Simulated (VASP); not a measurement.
# SrCd (Pm-3m) in VASP: notebook, part 2 of 2

VASP 6.6.1.

**4. Vibrations by perturbation theory, PBEsol (32.02 Å³/atom)**

This run uses another cell than the first one, of 32.02 Å³/atom.

Input file INCAR:

```
PREC = Accurate
ENCUT = 520
EDIFF = 1E-8
ISMEAR = -1
SIGMA = 0.1
LREAL = F
LASPH = T
NELM = 80
ALGO = Normal
ISIF = 2
LWAVE = F
LCHARG = F
GGA = PS
NBANDS = 18
IBRION = 8
NSW = 1
```

Input file KPOINTS:

```
regular mesh
0
Gamma
  10 10 10
```

Input file POSCAR:

```
SrCd
1.0
    4.0008301362      0.0000000000      0.0000000000
    0.0000000000      4.0008301362      0.0000000000
    0.0000000000      0.0000000000      4.0008301362
Sr Cd
1 1
Direct
    0.5000000000      0.5000000000      0.5000000000
    0.0000000000      0.0000000000      0.0000000000
```

Potentials or basis: VASP PAW PBE potentials, release 64 (Sr_sv, Cd).

Command:

```console
$ cat potpaw_PBE.64/Sr_sv/POTCAR potpaw_PBE.64/Cd/POTCAR > POTCAR
$ mpirun -np 1 vasp_std > vasp.out
```

OUTCAR:

```text
PREC = Accurate
   ENCUT = 520
   EDIFF = 1E-8
   ISMEAR = -1
   LREAL = F
   LASPH = T
   NELM = 80
   ISIF = 2
   GGA = PS
   IBRION = 8
   NSW = 1

 ion  position               nearest neighbor table
   1  0.500  0.500  0.500-   2 3.46   2 3.46   2 3.46   2 3.46   2 3.46   2 3.46   2 3.46   2 3.46

   2  0.000  0.000  0.000-   1 3.46   1 3.46   1 3.46   1 3.46   1 3.46   1 3.46   1 3.46   1 3.46

  LATTYP: Found a simple cubic cell.
 ALAT       =     4.0008301362

  Lattice vectors:

 A1 = (   4.0008301362,   0.0000000000,   0.0000000000)
 A2 = (   0.0000000000,   4.0008301362,   0.0000000000)
 A3 = (   0.0000000000,   0.0000000000,   4.0008301362)

Analysis of symmetry for initial positions (statically):
=====================================================================
 Subroutine PRICEL returns:
 Original cell was already a primitive cell.

 Routine SETGRP: Setting up the symmetry group for a
 simple cubic supercell.

 Subroutine GETGRP returns: Found 48 space group operations
 (whereof 48 operations were pure point group operations)
 out of a pool of 48 trial point group operations.

The static configuration has the point symmetry O_h .

Analysis of symmetry for dynamics (positions and initial velocities):
=====================================================================
 Subroutine PRICEL returns:
 Original cell was already a primitive cell.

 Routine SETGRP: Setting up the symmetry group for a
 simple cubic supercell.

 Subroutine GETGRP returns: Found 48 space group operations
 (whereof 48 operations were pure point group operations)
 out of a pool of 48 trial point group operations.
[... 688 lines left out ...]
    total drift:                               -0.000000      0.000000     -0.000000

  FREE ENERGIE OF THE ION-ELECTRON SYSTEM (eV)
  ---------------------------------------------------
  free  energy   TOTEN  =        -3.7049687513 eV

  energy  without entropy=       -3.6622684375  energy(sigma->0) =       -3.68361859

[... ionic steps 2 to 3 ...]

--------------------------------------- Ionic step        4  -------------------------------------------

------------------------ aborting loop because EDIFF is reached ----------------------------------------

[... ionic steps 5 to 6 ...]

--------------------------------------- Ionic step        7  -------------------------------------------

 Free energy of the ion-electron system (eV)
  ---------------------------------------------------
  ---------------------------------------------------
  free energy    TOTEN  =        -0.42985017 eV

  energy without entropy =       -0.42985017

------------------------ aborting loop because EDIFF is reached ----------------------------------------

 INTERNAL STRAIN TENSOR  FOR ION    2  DIRECTION 1   (eV/Angst):
 -----------------------------------------------------------------------------
    -0.00576 -0.00000  0.00000
     0.00000  0.00548  0.00000
    -0.00000  0.00000  0.00548

 INTERNAL STRAIN TENSOR FOR ION    2 for displacements in x,y,z  (eV/Angst):
          X           Y           Z          XY          YZ          ZX
  --------------------------------------------------------------------------------
  x     0.00000     0.00000     0.00000     0.00000     0.00000     0.00000
  y     0.00000     0.00000     0.00000     0.00000     0.00000     0.00000
  z     0.00000     0.00000     0.00000     0.00000     0.00000     0.00000

 SECOND DERIVATIVES (NOT SYMMETRIZED)
 ------------------------------------
               1X          1Y          1Z          2X          2Y          2Z
  1X    -1.929884    0.000000   -0.000000    1.929884   -0.000000    0.000000
  1Y     0.000000   -1.929884    0.000000   -0.000000    1.929884   -0.000000
  1Z     0.000000    0.000000   -1.929884   -0.000000   -0.000000    1.929884
  2X     1.918660   -0.000000    0.000000   -1.918660    0.000000    0.000000
  2Y    -0.000000    1.918660   -0.000000    0.000000   -1.918660    0.000000
  2Z     0.000000    0.000000    1.918660   -0.000000   -0.000000   -1.918660

 Eigenvectors and eigenvalues of the dynamical matrix
 ----------------------------------------------------

   1 f  =    3.091046 THz    19.421616 2PiTHz  103.106201 cm-1    12.783534 meV
             X         Y         Z           dx          dy          dz
      2.000415  2.000415  2.000415    -0.000000   -0.000000   -0.750602
      0.000000  0.000000  0.000000     0.000000    0.000000    0.660755
[... 21 lines left out ...]
   6 f/i=    0.004471 THz     0.028093 2PiTHz    0.149141 cm-1     0.018491 meV
             X         Y         Z           dx          dy          dz
      2.000415  2.000415  2.000415    -0.660755   -0.000000   -0.000000
      0.000000  0.000000  0.000000    -0.750602    0.000000    0.000000

--------------------------------------------------------------------------------------------------------

 ELASTIC MODULI CONTR FROM IONIC RELAXATION (kBar)
 Direction    XX          YY          ZZ          XY          YZ          ZX
 --------------------------------------------------------------------------------
 XX           0.0000      0.0000      0.0000      0.0000      0.0000      0.0000
 YY           0.0000      0.0000      0.0000      0.0000      0.0000      0.0000
 ZZ           0.0000      0.0000      0.0000      0.0000      0.0000      0.0000
 XY           0.0000      0.0000      0.0000      0.0000      0.0000      0.0000
 YZ           0.0000      0.0000      0.0000      0.0000      0.0000      0.0000
 ZX           0.0000      0.0000      0.0000      0.0000      0.0000      0.0000
 --------------------------------------------------------------------------------
```

OSZICAR:

```text
N       E                     dE             d eps       ncg     rms          rms(c)
DAV:   1     0.133735762350E+03    0.13374E+03   -0.11415E+04  2056   0.113E+03
[... 48 lines left out ...]
RMM:   8    -0.429850110588E+00    0.50096E-05    0.79736E-08  9723   0.734E-04    0.189E-04
RMM:   9    -0.429850153549E+00   -0.42961E-07    0.15601E-07 10100   0.329E-04    0.964E-05
RMM:  10    -0.429850241157E+00   -0.87608E-07    0.51629E-08 10210   0.168E-04    0.382E-05
RMM:  11    -0.429850211206E+00    0.29951E-07   -0.23336E-08 10244   0.108E-04    0.993E-06
RMM:  12    -0.429850194119E+00    0.17087E-07   -0.10975E-08 10249   0.726E-05    0.837E-06
RMM:  13    -0.429850170637E+00    0.23482E-07   -0.12715E-08  9835   0.593E-05    0.397E-06
RMM:  14    -0.429850171863E+00   -0.12268E-08   -0.21449E-08  9631   0.513E-05    0.141E-06
 Linear response finished
```

stdout:

```text
POSCAR found type information on POSCAR SrCd
 POSCAR found :  2 types and       2 ions
 scaLAPACK will be used
 -----------------------------------------------------------------------------
|                                                                             |
|                                                                             |
|     You enforced a specific xc type in the INCAR file but a different       |
|     I HOPE YOU KNOW WHAT YOU ARE DOING!                                     |
|                                                                             |
 -----------------------------------------------------------------------------

 LDA part: xc-table for (Slater+PW92), standard interpolation
 POSCAR, INCAR and KPOINTS ok, starting setup
 FFT: planning ... GRIDC
 FFT: planning ... GRID_SOFT
 FFT: planning ... GRID
 WAVECAR not read
 entering main loop
 Linear response reoptimize wavefunctions to high precision
 Linear response DOF=           2
 Linear response progress:
 first order change of Fermi-energy  -0.27097E-05
 force on displaced ion       1 direction 1 :  -1.930  -0.000   0.000
 Linear response progress:
 first order change of Fermi-energy  -0.15331E-03
 force on displaced ion       2 direction 1 :  -1.919   0.000  -0.000
 Linear response finished
```

It took 3.8 min on 1 thread of AMD EPYC 9R45 (Zen 5), shared host; peak memory 0.44 GiB.

Results:

```
Highest phonon frequency at Γ : 103 cm⁻¹
```

Phonon frequencies in cm⁻¹ (negative: imaginary):
```
              q point        frequencies
(0.000, 0.000, 0.000)  0 0 0 103 103 103
```

Caveat: the PAW data sets were made with another functional, which shifts forces and pressure a little.
